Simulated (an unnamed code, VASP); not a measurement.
# Al32HO47 (H_O) in two plane-wave programs, part 2 of 4

One calculation is typed for both programs; each brings its own data sets. How far apart do they land? The structure shown is the start of the unnamed-code relaxation below; VASP solves that cell, so the two are compared at the walk's first step.

VASP 6.6.1 and the unnamed code.

So far: The structure; the unnamed code: relaxation, PBEsol.

**3. VASP: single point, PBEsol, start cell, pair 1**

Level of this step: PBEsol; plane waves and PAW (Al, O, H) (VASP).

The same cell, functional and mesh now go to VASP, with its own data sets.

Lines of VASP's logs that name or quote its potential files are left out.

Contents of INCAR:

```
SYSTEM = Al32HO47
PREC = Accurate
ENCUT = 520
EDIFF = 1E-06
NELM = 120
ISMEAR = 0
SIGMA = 0.01
LREAL = Auto
ALGO = Normal
GGA = PS
NELECT = 378
NBANDS = 248
LORBIT = 11
LWAVE = .FALSE.
LCHARG = .FALSE.
ISIF = 2
ISYM = 0
LASPH = .TRUE.
GGA_COMPAT = .FALSE.
EFERMI = MIDGAP
NCORE = 2
```

Contents of POSCAR:

```
Al32HO47
1.0
    4.7738674274      2.7561936443      8.6765380597
   -4.7738674274      2.7561936443      8.6765380597
    0.0000000000     -5.5123872885      8.6765380597
Al O H
32 47 1
Direct
    0.3302868418      0.3216135804      0.3220644174
    0.4245536651      0.4272805947      0.4308721518
    0.0712693315      0.0792102726      0.0698519368
    0.1736083091      0.1796472284      0.1792636503
    0.3283470172      0.3210994342      0.8197377915
    0.4268017990      0.4316027283      0.9229371661
    0.0783671516      0.0682250601      0.5739029855
    0.1715952562      0.1761971854      0.6817362642
    0.3218494570      0.8283059174      0.3262063855
    0.4311347563      0.9272268736      0.4239405848
    0.0790427638      0.5689763523      0.0752461951
    0.1766548150      0.6814828263      0.1712859535
    0.3260804337      0.8281635008      0.8182927941
    0.4293428785      0.9296521218      0.9233680647
    0.0691779409      0.5737573069      0.5795665066
    0.1697440717      0.6778457392      0.6790536394
    0.8241774305      0.3210369398      0.3212385988
    0.9246130882      0.4308570224      0.4209568346
    0.5760713868      0.0760457711      0.0676318891
    0.6757023751      0.1735596079      0.1820016315
    0.8300509529      0.3202831311      0.8232183723
    0.9262101145      0.4307129027      0.9203746635
    0.5734546005      0.0793007440      0.5688629930
    0.6719000543      0.1813577350      0.6772997797
    0.8253441645      0.8178667889      0.3254661714
    0.9242999947      0.9294103168      0.4292106949
    0.5745398625      0.5776036258      0.0752219570
    0.6736732517      0.6810528031      0.1715874252
    0.8184994013      0.8232429348      0.8285734571
    0.9223929474      0.9252166538      0.9250131700
    0.5681442452      0.5738283159      0.5779598471
    0.6782073330      0.6793713787      0.6698422341
    0.2247617963      0.0296891399      0.3762556846
    0.4752507814      0.1244580488      0.2806079445
    0.0291937474      0.3690284883      0.2232801381
    0.3716069216      0.2278270596      0.0248458829
    0.1300943294      0.2744795706      0.4685532559
    0.2739719114      0.4781242082      0.1236884328
    0.2206082230      0.0254599466      0.8812748943
    0.4726072371      0.1238047147      0.7735279848
    0.0239239332      0.3780602862      0.7261402621
    0.3717283213      0.2229579562      0.5251252111
    0.1204295711      0.2836609578      0.9710224386
    0.2716567942      0.4750241928      0.6264197724
    0.2186303189      0.5242087671      0.3790088138
    0.4717292452      0.6192934603      0.2821379858
    0.0315241893      0.8769678598      0.2159360272
    0.3772357965      0.7216684866      0.0314264931
    0.1297444087      0.7738540424      0.4742733358
    0.2826706486      0.9697619954      0.1268127322
    0.2249693844      0.5305884705      0.8687723679
    0.4693532130      0.6313254528      0.7760284826
    0.0296494882      0.8695749912      0.7266912837
    0.3771216944      0.7169815720      0.5325134675
    0.1287643086      0.7773336388      0.9664044133
    0.2777249743      0.9702224201      0.6215700200
    0.7238074000      0.0329761086      0.3708483801
    0.9745450408      0.1294009178      0.2729873203
    0.5279274827      0.3728251445      0.2187853652
    0.8705329769      0.2240361802      0.0327944218
    0.7791618493      0.4742757120      0.1272887051
    0.7159309796      0.0316178834      0.8766404050
    0.9666825465      0.1299142322      0.7773824384
    0.5243632231      0.3715793406      0.7271154928
    0.8768562918      0.2246565716      0.5216028197
    0.6301170521      0.2789967026      0.9701327706
    0.7765190071      0.4692052783      0.6312753760
    0.7179031199      0.5269072421      0.3749325473
    0.9662018045      0.6267874775      0.2784225516
    0.5250731666      0.8811121697      0.2214124340
    0.8721472901      0.7246281118      0.0322573877
    0.6200818696      0.7831634826      0.4707134650
    0.7799475024      0.9665898869      0.1245179658
    0.7247708539      0.5321368912      0.8699882442
    0.9745102159      0.6224501670      0.7822681593
    0.5221370498      0.8764820386      0.7264395320
    0.8791139573      0.7175281965      0.5254501915
    0.6244159797      0.7835008331      0.9672281884
    0.7831327702      0.9696417199      0.6206744429
    0.6290841088      0.2799246431      0.4709974116
```

Contents of KPOINTS:

```
Points of the shifted mesh
1
Reciprocal
 0.2500000000  0.2500000000  0.2500000000 1
```

Potentials, in the order of the species: Al, O and H (PBE family, release 64).

Command:

```bash
$ mpirun -np 8 vasp_std
```

Numbers of over 12 decimals in the logs are rounded to 6 here.

The program printed:

```text
[banner, memory and clock lines left out]
running    8 mpi-ranks, on    1 nodes
[...]
|                                                                             |
|               ----> ADVICE to this user running VASP <----                  |
|                                                                             |
|     You enforced a specific xc type in the INCAR file but a different       |
|     [... a line on the potential file left out ...]
|     I HOPE YOU KNOW WHAT YOU ARE DOING!                                     |
|                                                                             |

 LDA part: xc-table for (Slater+PW92), standard interpolation
 POSCAR, INCAR and KPOINTS ok, starting setup
[...]
entering main loop
       N       E                     dE             d eps       ncg     rms          rms(c)
DAV:   1     0.194935039193E+04    0.19494E+04   -0.19943E+05   496   0.145E+03
DAV:   2    -0.547988379152E+03   -0.24973E+04   -0.24374E+04   592   0.314E+02
DAV:   3    -0.684443370571E+03   -0.13645E+03   -0.13579E+03   600   0.772E+01
DAV:   4    -0.685948599329E+03   -0.15052E+01   -0.15015E+01   600   0.885E+00
DAV:   5    -0.685971599548E+03   -0.23000E-01   -0.22981E-01   592   0.105E+00BRMIX: very serious problems
 the old and the new charge density differ
 old charge density:   379.00000 new  378.00000
    0.463E+01
DAV:   6    -0.628727345258E+03    0.57244E+02   -0.22979E+02   568   0.295E+01    0.171E+01
DAV:   7    -0.628235579612E+03    0.49177E+00   -0.59435E+00   576   0.514E+00    0.925E+00
DAV:   8    -0.627894861444E+03    0.34072E+00   -0.58383E-01   592   0.233E+00    0.249E+00
DAV:   9    -0.627878819028E+03    0.16042E-01   -0.13447E-01   608   0.102E+00    0.792E-01
[...]
DAV:  14    -0.627881985996E+03   -0.47932E-05   -0.71707E-05   592   0.194E-02    0.154E-02
DAV:  15    -0.627881984060E+03    0.19358E-05   -0.77920E-06   568   0.912E-03    0.598E-03
DAV:  16    -0.627881983650E+03    0.41011E-06   -0.44843E-06   528   0.576E-03
   1 F= -.62788198E+03 E0= -.62788198E+03  d E =0.000000E+00
```

Parts of OUTCAR (step 3):

```text
  FREE ENERGIE OF THE ION-ELECTRON SYSTEM (eV)
  ---------------------------------------------------
  free  energy   TOTEN  =      -627.8819836502 eV

  energy  without entropy=     -627.8819836502  energy(sigma->0) =     -627.88198365
```

The cell is charged against a uniform background.

The run ends at a pressure of -2.16 GPa, with forces up to 3.4 eV/Å.

**4. Comparison**

Known differences besides the potentials themselves: fixed occupations in the unnamed code, narrow Gaussian smearing in VASP; the cutoff is 420 eV in the unnamed code and 520 eV in VASP (PREC = Accurate, projectors in real space); the unnamed code makes its cores anew for this functional, VASP keeps those of its PBE data sets. Total energies have different zeros and are not compared.

Forces on 9 of the 80 atoms, those with the largest forces and the largest differences (eV/Å; atoms numbered as in POSCAR):

| atom | unnamed code x, y, z | VASP x, y, z |
| --- | --- | --- |
| Al2 | -2.555, 0.386, -2.156 | -2.536, 0.379, -2.162 |
| Al5 | -1.863, -1.383, 0.613 | -1.869, -1.387, 0.611 |
| Al17 | 0.433, 1.961, 2.152 | 0.421, 1.948, 2.159 |
| Al23 | 1.144, -2.107, -2.214 | 1.154, -2.117, -2.207 |
| Al24 | 1.972, -0.891, 1.783 | 1.989, -0.889, 1.772 |
| Al26 | 1.729, 1.476, -0.962 | 1.749, 1.498, -0.975 |
| O35 | -1.291, 0.412, 0.866 | -1.313, 0.414, 0.881 |
| O42 | 1.172, 0.075, 1.993 | 1.167, 0.075, 1.993 |
| O79 | -1.962, -0.355, 0.453 | -1.980, -0.371, 0.466 |

The forces differ by 9.2 meV/Å r.m.s., which is 1.1 % of the r.m.s. force of 0.822 eV/Å (both taken over all components). The cell carries a charge of +1 e against a uniform background, so its pressure also hangs on how the neutralising background is counted, and in a defect's cell a gap may be the spacing between its levels.

**5. The unnamed code: relaxation, PBEsol**

The two programs are compared at the cell with which this relaxation starts, whose forces are those of its first step.

The structure compared here is the start of the unnamed-code relaxation; VASP solves that cell, so the two are compared at the walk's first step.

Contents of input.yaml:

```yaml
crystal:
  lattice:
    - [4.77386743, 2.75619364, 8.67653806]
    - [-4.77386743, 2.75619364, 8.67653806]
    - [0.0, -5.51238729, 8.67653806]
  atoms:
    - { symbol: Al, position: [0.32396044, 0.32396044, 0.32396044] }
    - { symbol: Al, position: [0.42603956, 0.42603956, 0.42603956] }
    - { symbol: Al, position: [0.07396044, 0.07396044, 0.07396044] }
    - { symbol: Al, position: [0.17603956, 0.17603956, 0.17603956] }
    - { symbol: O, position: [0.22207012, 0.02792988, 0.375] }
    - { symbol: O, position: [0.47207012, 0.125, 0.27792988] }
    - { symbol: O, position: [0.02792988, 0.375, 0.22207012] }
    - { symbol: O, position: [0.375, 0.22207012, 0.02792988] }
    - { symbol: O, position: [0.125, 0.27792988, 0.47207012] }
    - { symbol: O, position: [0.27792988, 0.47207012, 0.125] }
    - { symbol: Al, position: [0.32396044, 0.32396044, 0.82396044] }
    - { symbol: Al, position: [0.42603956, 0.42603956, 0.92603956] }
    - { symbol: Al, position: [0.07396044, 0.07396044, 0.57396044] }
    - { symbol: Al, position: [0.17603956, 0.17603956, 0.67603956] }
    - { symbol: O, position: [0.22207012, 0.02792988, 0.875] }
    - { symbol: O, position: [0.47207012, 0.125, 0.77792988] }
    - { symbol: O, position: [0.02792988, 0.375, 0.72207012] }
    - { symbol: O, position: [0.375, 0.22207012, 0.52792988] }
    - { symbol: O, position: [0.125, 0.27792988, 0.97207012] }
    - { symbol: O, position: [0.27792988, 0.47207012, 0.625] }
    - { symbol: Al, position: [0.32396044, 0.82396044, 0.32396044] }
    - { symbol: Al, position: [0.42603956, 0.92603956, 0.42603956] }
    - { symbol: Al, position: [0.07396044, 0.57396044, 0.07396044] }
    - { symbol: Al, position: [0.17603956, 0.67603956, 0.17603956] }
    - { symbol: O, position: [0.22207012, 0.52792988, 0.375] }
    - { symbol: O, position: [0.47207012, 0.625, 0.27792988] }
    - { symbol: O, position: [0.02792988, 0.875, 0.22207012] }
    - { symbol: O, position: [0.375, 0.72207012, 0.02792988] }
    - { symbol: O, position: [0.125, 0.77792988, 0.47207012] }
    - { symbol: O, position: [0.27792988, 0.97207012, 0.125] }
    - { symbol: Al, position: [0.32396044, 0.82396044, 0.82396044] }
    - { symbol: Al, position: [0.42603956, 0.92603956, 0.92603956] }
    - { symbol: Al, position: [0.07396044, 0.57396044, 0.57396044] }
    - { symbol: Al, position: [0.17603956, 0.67603956, 0.67603956] }
    - { symbol: O, position: [0.22207012, 0.52792988, 0.875] }
    - { symbol: O, position: [0.47207012, 0.625, 0.77792988] }
    - { symbol: O, position: [0.02792988, 0.875, 0.72207012] }
    - { symbol: O, position: [0.375, 0.72207012, 0.52792988] }
    - { symbol: O, position: [0.125, 0.77792988, 0.97207012] }
    - { symbol: O, position: [0.27792988, 0.97207012, 0.625] }
    - { symbol: Al, position: [0.82396044, 0.32396044, 0.32396044] }
    - { symbol: Al, position: [0.92603956, 0.42603956, 0.42603956] }
    - { symbol: Al, position: [0.57396044, 0.07396044, 0.07396044] }
    - { symbol: Al, position: [0.67603956, 0.17603956, 0.17603956] }
    - { symbol: O, position: [0.72207012, 0.02792988, 0.375] }
    - { symbol: O, position: [0.97207012, 0.125, 0.27792988] }
    - { symbol: O, position: [0.52792988, 0.375, 0.22207012] }
    - { symbol: O, position: [0.875, 0.22207012, 0.02792988] }
    - { symbol: H, position: [0.625, 0.27792988, 0.47207012] }
    - { symbol: O, position: [0.77792988, 0.47207012, 0.125] }
    - { symbol: Al, position: [0.82396044, 0.32396044, 0.82396044] }
    - { symbol: Al, position: [0.92603956, 0.42603956, 0.92603956] }
    - { symbol: Al, position: [0.57396044, 0.07396044, 0.57396044] }
    - { symbol: Al, position: [0.67603956, 0.17603956, 0.67603956] }
    - { symbol: O, position: [0.72207012, 0.02792988, 0.875] }
    - { symbol: O, position: [0.97207012, 0.125, 0.77792988] }
    - { symbol: O, position: [0.52792988, 0.375, 0.72207012] }
    - { symbol: O, position: [0.875, 0.22207012, 0.52792988] }
    - { symbol: O, position: [0.625, 0.27792988, 0.97207012] }
    - { symbol: O, position: [0.77792988, 0.47207012, 0.625] }
    - { symbol: Al, position: [0.82396044, 0.82396044, 0.32396044] }
    - { symbol: Al, position: [0.92603956, 0.92603956, 0.42603956] }
    - { symbol: Al, position: [0.57396044, 0.57396044, 0.07396044] }
    - { symbol: Al, position: [0.67603956, 0.67603956, 0.17603956] }
    - { symbol: O, position: [0.72207012, 0.52792988, 0.375] }
    - { symbol: O, position: [0.97207012, 0.625, 0.27792988] }
    - { symbol: O, position: [0.52792988, 0.875, 0.22207012] }
    - { symbol: O, position: [0.875, 0.72207012, 0.02792988] }
    - { symbol: O, position: [0.625, 0.77792988, 0.47207012] }
    - { symbol: O, position: [0.77792988, 0.97207012, 0.125] }
    - { symbol: Al, position: [0.82396044, 0.82396044, 0.82396044] }
    - { symbol: Al, position: [0.92603956, 0.92603956, 0.92603956] }
    - { symbol: Al, position: [0.57396044, 0.57396044, 0.57396044] }
    - { symbol: Al, position: [0.67603956, 0.67603956, 0.67603956] }
    - { symbol: O, position: [0.72207012, 0.52792988, 0.875] }
    - { symbol: O, position: [0.97207012, 0.625, 0.77792988] }
    - { symbol: O, position: [0.52792988, 0.875, 0.72207012] }
    - { symbol: O, position: [0.875, 0.72207012, 0.52792988] }
    - { symbol: O, position: [0.625, 0.77792988, 0.97207012] }
    - { symbol: O, position: [0.77792988, 0.97207012, 0.625] }
  host:
    repeats: [2, 2, 2]
    atoms:
      - { symbol: Al, position: [0.64792089, 0.64792089, 0.64792089] }
      - { symbol: Al, position: [0.85207911, 0.85207911, 0.85207911] }
      # ... 8 more atoms of the perfect host
total_charge: -1
basis:
  ecutwfc: 420
  xc_grid: 2
hamiltonian:
  xc: pbesol
kpoints:
  mp_grid: { grid: [1, 1, 1], shift: [0.25, 0.25, 0.25] }
scf:
  occupations: { method: fixed }
  max_iter: 60
output:
  forces: true
  charged_corrections:
    epsilon: [3.3, 3.3, 3.26]
    static_epsilon: [9.72, 9.72, 11.81]
    defect_position: [0.625, 0.278073, 0.471927]
relax:
  f_tol: 0.02
  max_steps: 80
  random_displacement: { amplitude: 0.05, seed: 3377 }
checkpoint:
  write: "../qm1.relax.run"
  compress: false
  write_wavefunctions: true
  write_every: 100000
```

Command:

```bash
$ dft run input.yaml --threads 8 --pin off --max-ram 22609MiB --backend cpu --events-out ev --progress --plain --runs-dir out
```

The program printed:

```text
[...]
Crystal: 80 atoms, lattice volume = 684.980 Å³
Basis set: ecut = 420 eV, 13367 PW (Γ), exchange–correlation on 144×144×144 points (8 copies of the dense FFT grid, shifted against one another)
Bands: 270, of which v1, the nominal top of the filled ones, is band 190 counted from 1 (189 counted from 0)
Symmetry: 1 space group operations
k-points: 1
[...]
SCF iter   1: F=—  HF=-43265.432668 eV  |F-HF|=—  |Δ(HF+E_count)|=         —  Δρ=2.75e-2  dr2=8.14e0  ethr=1.77e-3  ⟨swp⟩=4.0  Hψ=864  notcnv=0  defer=78
[...]
- { symbol: O, position: [0.471569, 0.123976, 0.782189] }
[...]
- { symbol: H, position: [0.684191, 0.279561, 0.470100] }
[...]
- { symbol: Al, position: [0.820417, 0.827391, 0.822909] }
    - { symbol: Al, position: [0.924969, 0.925380, 0.926639] }
    - { symbol: Al, position: [0.574000, 0.574805, 0.572956] }
    - { symbol: Al, position: [0.673002, 0.679696, 0.677265] }
[...]
- { symbol: O, position: [0.524553, 0.878715, 0.721371] }
    - { symbol: O, position: [0.872328, 0.724167, 0.529042] }
    - { symbol: O, position: [0.624562, 0.777135, 0.972496] }
    - { symbol: O, position: [0.776203, 0.979360, 0.621989] }
```

It took 75 s on 8 threads of Arm Neoverse V2, shared host; peak memory 1.4 GiB.

(Part 2 of 4 ends here.)

[Lines on the potential files, build, host, timing and source positions are cut from VASP's logs without a mark.]

[Logs are printed without paths, hosts, clocks, repeated set-up lines and the standing remarks that a program may print on its own settings, such as how far it seeks lower states.]

[Hosts, paths, dates, database ids (printed as entryN), source tags and the programs' standing remarks are cut or masked in the printed files.]

[VASP runs that did not converge can be left out without a line of their own.]
